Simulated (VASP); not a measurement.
# LaAg (Pm-3m) in VASP: notebook

The runs below take LaAg through single point, with PBEsol.

All numbers are computed with VASP 6.6.1; they aren't measurements. Logs are shortened: lines on timing, memory, paths and dates and some standing lists are left out, and cuts for length are marked.

### Step 1. The crystal as given

It takes space group Pm-3m (No. 221, cubic). Conventional cell: a = 3.683 Å, b = 3.683 Å, c = 3.683 Å, α = 90.00°, β = 90.00°, γ = 90.00°. La (site symmetry m-3m) has 8 Ag at 3.19 Å as nearest neighbours. Ag (site symmetry m-3m) has 8 La at 3.19 Å as nearest neighbours.

### Step 2. Single point, PBEsol

File INCAR:

```
PREC = Accurate ; ENCUT = 520
EDIFF = 1E-6 ; ISMEAR = 1
SIGMA = 0.1 ; LREAL = False
LASPH = True ; NELM = 100
ALGO = Normal ; ISIF = 2
LWAVE = False ; LCHARG = False
GGA = PS ; NBANDS = 18
```

File KPOINTS:

```
regular mesh
0
Gamma
  8 8 8
```

File POSCAR:

```
LaAg
1.0
    3.6832437688      0.0000000000      0.0000000000
    0.0000000000      3.6832437688      0.0000000000
    0.0000000000      0.0000000000      3.6832437688
La Ag
1 1
Direct
    0.5000000000      0.5000000000      0.5000000000
    0.0000000000      0.0000000000      0.0000000000
```

Potentials or basis: VASP PAW PBE potentials, release 64 (La, Ag).

Started as:

```
$ cat potpaw_PBE.64/La/POTCAR potpaw_PBE.64/Ag/POTCAR > POTCAR
$ mpirun -np 1 vasp_std > vasp.out
```

OUTCAR:

```text
PREC = Accurate
   ENCUT = 520
   EDIFF = 1E-6
   ISMEAR = 1
   LREAL = False
   LASPH = True
   NELM = 100
   ISIF = 2
   GGA = PS

 ion  position               nearest neighbor table
   1  0.500  0.500  0.500-   2 3.19   2 3.19   2 3.19   2 3.19   2 3.19   2 3.19   2 3.19   2 3.19

   2  0.000  0.000  0.000-   1 3.19   1 3.19   1 3.19   1 3.19   1 3.19   1 3.19   1 3.19   1 3.19

  LATTYP: Found a simple cubic cell.
 ALAT       =     3.6832437688

  Lattice vectors:

 A1 = (   3.6832437688,   0.0000000000,   0.0000000000)
 A2 = (   0.0000000000,   3.6832437688,   0.0000000000)
 A3 = (   0.0000000000,   0.0000000000,   3.6832437688)

Analysis of symmetry for initial positions (statically):
=====================================================================
 Subroutine PRICEL returns:
 Original cell was already a primitive cell.

 Routine SETGRP: Setting up the symmetry group for a
 simple cubic supercell.

 Subroutine GETGRP returns: Found 48 space group operations
 (whereof 48 operations were pure point group operations)
 out of a pool of 48 trial point group operations.

The static configuration has the point symmetry O_h .

Analysis of symmetry for dynamics (positions and initial velocities):
=====================================================================
 Subroutine PRICEL returns:
 Original cell was already a primitive cell.

 Routine SETGRP: Setting up the symmetry group for a
 simple cubic supercell.

 Subroutine GETGRP returns: Found 48 space group operations
 (whereof 48 operations were pure point group operations)
 out of a pool of 48 trial point group operations.

The dynamic configuration has the point symmetry O_h .

 Subroutine INISYM returns: Found 48 space group operations
 (whereof 48 operations are pure point group operations),
 and found     1 'primitive' translations

----------------------------------------------------------------------------------------

                                     Primitive cell

  volume of cell :      49.9679

  direct lattice vectors                    reciprocal lattice vectors
     3.683243769  0.000000000  0.000000000     0.271499815  0.000000000  0.000000000
     0.000000000  3.683243769  0.000000000     0.000000000  0.271499815  0.000000000
     0.000000000  0.000000000  3.683243769     0.000000000  0.000000000  0.271499815

  length of vectors
     3.683243769  3.683243769  3.683243769     0.271499815  0.271499815  0.271499815

  position of ions in fractional coordinates (direct lattice)
     0.500000000  0.500000000  0.500000000
     0.000000000  0.000000000  0.000000000

  ion indices of the primitive-cell ions
   primitive index   ion index
                 1           1
                 2           2

----------------------------------------------------------------------------------------

 KPOINTS: regular mesh

Automatic generation of k-mesh.
 Grid dimensions read from file:
 generate k-points for:    8    8    8

 Generating k-lattice:

  Cartesian coordinates                     Fractional coordinates (reciprocal lattice)
     0.033937477  0.000000000  0.000000000     0.125000000  0.000000000  0.000000000
     0.000000000  0.033937477  0.000000000     0.000000000  0.125000000  0.000000000
     0.000000000  0.000000000  0.033937477     0.000000000  0.000000000  0.125000000

  Length of vectors
     0.033937477  0.033937477  0.033937477

  Shift w.r.t. Gamma in fractional coordinates (k-lattice)
     0.000000000  0.000000000  0.000000000

 Subroutine IBZKPT returns following result:
 ===========================================

 Found     35 irreducible k-points:

 Following reciprocal coordinates:
            Coordinates               Weight
  0.000000  0.000000  0.000000      1.000000
  0.125000  0.000000  0.000000      6.000000
  0.250000  0.000000  0.000000      6.000000
  0.375000  0.000000  0.000000      6.000000
  0.500000  0.000000  0.000000      3.000000
  0.125000  0.125000  0.000000     12.000000
[... 16 lines left out ...]
  0.375000  0.375000  0.125000     24.000000
  0.500000  0.375000  0.125000     24.000000
 [... further k-points ...]
   k-points           NKPTS =     35   k-points in BZ     NKDIM =     35   number of bands    NBANDS=     18
   number of dos      NEDOS =    301   number of ions     NIONS =      2
   total plane-waves  NPLWV =  21952
   dimension x,y,z NGX =    28 NGY =   28 NGZ =   28
   dimension x,y,z NGXF=    56 NGYF=   56 NGZF=   56
   ions per type =               1   1
   NGX,Y,Z   is equivalent  to a cutoff of  12.64, 12.64, 12.64 a.u.
   NGXF,Y,Z  is equivalent  to a cutoff of  25.28, 25.28, 25.28 a.u.
 SYSTEM =  unknown system
   PREC   = accura    normal or accurate (medium, high low for compatibility)
   ISTART =      0    job   : 0-new  1-cont  2-samecut
   ICHARG =      2    charge: 1-file 2-atom 10-const
   ISPIN  =      1    spin polarized calculation?
   LNONCOLLINEAR =      F non collinear calculations
   LSORBIT =      F    spin-orbit coupling
   LASPH  =      T    aspherical Exc in radial PAW
   ENCUT  =  520.0 eV  38.22 Ry    6.18 a.u.   6.85  6.85  6.85*2*pi/ulx,y,z
   NELM   =    100;   NELMIN=  2; NELMDL= -5     # of ELM steps
   EDIFF  = 0.1E-05   stopping-criterion for ELM
   LREAL  =      F    real-space projection
   EDIFFG = 0.1E-04   stopping-criterion for IOM
   NSW    =      0    number of steps for IOM
   IBRION =     -1    ionic relax: 0-MD 1-quasi-New 2-CG
   NFREE  =      0    steps in history (QN), initial steepest desc. (CG)
   ISIF   =      2    stress and relaxation
   ISYM   =      2    0-nonsym 1-usesym 2-fastsym
   POTIM  = 0.5000    time-step for ionic-motion
   TEBEG  =    0.0;   TEEND  =   0.0 temperature during run
   PSTRESS=    0.0 pullay stress
   NELECT =      22.0000    total number of electrons
   NUPDOWN=      -1.0000    fix difference up-down
   EMIN   =  10.00;   EMAX   =-10.00  energy-range for DOS
   EFERMI =   0.00;   METHOD = LEGACY
   ISMEAR =     1;   SIGMA  =   0.10  broadening in eV -4-tet -1-fermi 0-gaus
   EFERMI_NEDOS =   21; number of points for ismear=-14 and -15
   IALGO  =     38    algorithm
   IMIX   =      4    mixing-type and parameters
     AMIX     =   0.40;   BMIX     =  1.00
     AMIX_MAG =   1.60;   BMIX_MAG =  1.00
  volume/ion in A,a.u.               =      24.98       168.60
  Fermi-wavevector in a.u.,A,eV,Ry     =   1.245428  2.353517 21.103870  1.551091
  Thomas-Fermi vector in A             =   2.379651
   LORBIT       =      0    0 simple, 1 ext, 2 COOP (PROOUT), +10 PAW based schemes
   GGA     = PS    functional components
   LHFCALC =     F    Hartree Fock is set to
   AEXX    =    0.0000 exact exchange contribution
   IVDW    =     0    specifies the selected vdW correction
   LEPSILON=     F    determine dielectric tensor
   LRPA    =     F    only Hartree local field effects (RPA)
 non-spin polarized calculation
 Methfessel and Paxton  Order N= 1 SIGMA  =   0.10
  energy-cutoff  :      520.00
  volume of cell :       49.97
 maximum number of plane-waves:      1376
 NGX is ok and might be reduce to    28
   NGX = 13   NGY = 13   NGZ = 13

 number of electron      22.0000008 magnetization

 Free energy of the ion-electron system (eV)
  ---------------------------------------------------
  ext. energy  EPLUGINS =         0.00000000
  ---------------------------------------------------
  free energy    TOTEN  =        -9.08477007 eV

  energy without entropy =       -9.08505745  energy(sigma->0) =       -9.08486586

 E-fermi :   9.0120     XC(G=0): -10.9535

 val. band max:        8.9716423944   @ k =   0.5000   0.3750   0.1250
 cond. band min:       9.0248705230   @ k =   0.5000   0.1250   0.0000
 fundamental gap:      0.0532281285
 Fermi energy:         9.0119765503

 k-point     1 :       0.0000    0.0000    0.0000
  band No.  band energies     occupation
      1     -23.9173      2.00000
      2      -7.2181      2.00000
      3      -7.2181      2.00000
      4      -7.2181      2.00000
      5       3.3610      2.00000
      6       3.3610      2.00000
[... 10 lines left out ...]
     17      10.8568     -0.00000
     18      10.8568     -0.00000

 k-point     2 :       0.1250    0.0000    0.0000
  band No.  band energies     occupation
      1     -23.9047      2.00000
      2      -7.3791      2.00000
      3      -7.2080      2.00000
      4      -7.2080      2.00000
      5       3.4004      2.00000
      6       3.4815      2.00000
[... 10 lines left out ...]
     17      10.8834     -0.00000
     18      10.8834     -0.00000

 k-point     3 :       0.2500    0.0000    0.0000
  band No.  band energies     occupation
      1     -23.8741      2.00000
      2      -7.7425      2.00000
      3      -7.1835      2.00000
      4      -7.1835      2.00000
      5       3.4992      2.00000
      6       3.7715      2.00000
[... 10 lines left out ...]
     17      10.9493     -0.00000
     18      10.9493     -0.00000

 k-point     4 :       0.3750    0.0000    0.0000
  band No.  band energies     occupation
      1     -23.8431      2.00000
      2      -8.0768      2.00000
      3      -7.1589      2.00000
      4      -7.1589      2.00000
      5       3.6040      2.00000
      6       4.0558      2.00000
[... 375 lines left out ...]
      4      -7.2312      2.00000
      5       3.7386      2.00000
      6       3.7421      2.00000
[... 10 lines left out ...]
     17      11.1306      0.00000
     18      11.1904      0.00000

 k-point    23 :       0.3750    0.3750    0.1250
  band No.  band energies     occupation
      1     -23.7631      2.00000
      2      -7.9198      2.00000
      3      -7.8924      2.00000
      4      -7.2081      2.00000
      5       3.6697      2.00000
      6       3.6991      2.00000
[... 10 lines left out ...]
     17      11.1470      0.00000
     18      11.2360      0.00000

 k-point    24 :       0.5000    0.3750    0.1250
  band No.  band energies     occupation
      1     -23.7512      2.00000
      2      -8.0251      2.00000
      3      -7.8805      2.00000
      4      -7.1920      2.00000
      5       3.6297      2.00000
      6       3.6567      2.00000
[... 10 lines left out ...]
     17      11.1915      0.00000
     18      11.3105      0.00000

 [... further k-points ...]
[... 5 lines left out ...]
  --------------------------------------------------------------------------------------
  -------------------------------------------------------------------------------------
  Total        1.0599367      1.0599367      1.0599367     -0.0000000     -0.0000000      0.0000000
  in kB       33.9859282     33.9859282     33.9859282     -0.0000000     -0.0000000      0.0000000
  external PRESSURE =      33.9859282 kB  Pullay stress =       0.0000000 kB

 VOLUME and BASIS-vectors are now :
 -----------------------------------------------------------------------------
  energy-cutoff  :      520.00
  volume of cell :       49.97
      direct lattice vectors                 reciprocal lattice vectors
     3.683243769  0.000000000  0.000000000     0.271499815  0.000000000  0.000000000
     0.000000000  3.683243769  0.000000000     0.000000000  0.271499815  0.000000000
     0.000000000  0.000000000  3.683243769     0.000000000  0.000000000  0.271499815

 POSITION                                       TOTAL-FORCE (eV/Angst)
 -----------------------------------------------------------------------------------
      1.84162      1.84162      1.84162         0.000000      0.000000      0.000000
      0.00000      0.00000      0.00000         0.000000      0.000000      0.000000
 -----------------------------------------------------------------------------------
    total drift:                               -0.000000      0.000000      0.000000

  FREE ENERGIE OF THE ION-ELECTRON SYSTEM (eV)
  ---------------------------------------------------
  free  energy   TOTEN  =        -9.0847700672 eV

  energy  without entropy=       -9.0850574541  energy(sigma->0) =       -9.08486586
```

It took 22 s on 1 thread of Intel Xeon Platinum 8488C (Sapphire Rapids), shared host; peak memory 0.19 GiB.

Results:

```yaml
Free_energy: -9.0848 eV
Pressure: 3.4 GPa
Band_gap_on_the_k_mesh: none (metal or under the smearing width)
```

Levels at points of the mesh, in eV from the Fermi level:
```csv
k point,band 8,band 9,band 10,band 11,band 12,band 13,band 14,band 15
"(0.00, 0.00, 0.00)",-4.89,-4.89,-4.89,0.14,0.14,1.82,1.82,1.82
"(0.50, 0.00, 0.00)",-4.84,-4.83,-2.37,-1.69,-0.27,1.37,1.37,1.80
"(0.50, 0.50, 0.00)",-5.23,-4.45,-2.78,0.94,0.97,0.97,1.80,1.85
"(0.50, 0.50, 0.50)",-4.43,-4.43,-1.96,-1.96,-1.96,0.12,1.89,1.89
```

Caveat: the PAW data sets were made with another functional, which shifts forces and pressure a little. Spin-orbit coupling is left out, which matters for the levels of La.

### Step 3. Single point, PBEsol

This run uses another cell than the first one, of 25.52 Å³/atom, 1.021 times its volume.

File INCAR:

```
SYSTEM = LaAg
ALGO     = Normal         ! electronic algorithm
EDIFF    = 1E-6           ! SCF threshold, eV
ENCUT    = 520            ! plane-wave cutoff, eV
GGA      = PS             ! functional
ISIF     = 2              ! what is computed and relaxed
ISMEAR   = 1              ! smearing method
LASPH    = .TRUE.         ! aspherical terms in the spheres
LCHARG   = .FALSE.        ! write CHGCAR
LREAL    = .FALSE.        ! projectors in reciprocal space
LWAVE    = .FALSE.        ! write WAVECAR
NBANDS   = 18             ! bands
NELM     = 60             ! most SCF steps
PREC     = Accurate       ! precision mode
SIGMA    = 0.1            ! smearing width, eV
```

File KPOINTS:

```
k-points
0
G
  8 8 8
  0 0 0
```

File POSCAR:

```
LaAg
1.0
    3.7091829598      0.0000000000      0.0000000000
    0.0000000000      3.7091829598      0.0000000000
    0.0000000000      0.0000000000      3.7091829598
La Ag
1 1
Direct
    0.5000000000      0.5000000000      0.5000000000
    0.0000000000      0.0000000000      0.0000000000
```

Potentials or basis: VASP PAW PBE potentials, release 64 (La, Ag).

Started as:

```
$ cat potpaw_PBE.64/La/POTCAR potpaw_PBE.64/Ag/POTCAR > POTCAR
$ mpirun -np 1 vasp_std > vasp.out
```

Wall time 24 s (1 thread of Intel Xeon Platinum 8488C (Sapphire Rapids), shared host); peak memory 0.19 GiB.

The run converged. Its results:

| Item | Value |
| --- | --- |
| Free energy | -9.1029 eV |
| Pressure | 1.9 GPa |
| Band gap on the k mesh | none (metal or under the smearing width) |

Levels at points of the mesh, in eV from the Fermi level:
| k point | band 8 | band 9 | band 10 | band 11 | band 12 | band 13 | band 14 | band 15 |
| --- | --- | --- | --- | --- | --- | --- | --- | --- |
| (0.00, 0.00, 0.00) | -4.83 | -4.83 | -4.83 | 0.14 | 0.14 | 1.77 | 1.77 | 1.77 |
| (0.50, 0.00, 0.00) | -4.79 | -4.77 | -2.35 | -1.73 | -0.24 | 1.36 | 1.36 | 1.74 |
| (0.50, 0.50, 0.00) | -5.15 | -4.40 | -2.74 | 0.91 | 0.94 | 0.94 | 1.75 | 1.79 |
| (0.50, 0.50, 0.50) | -4.39 | -4.39 | -1.90 | -1.90 | -1.90 | 0.11 | 1.83 | 1.83 |

Caveat: the PAW data sets were made with another functional, which shifts forces and pressure a little.
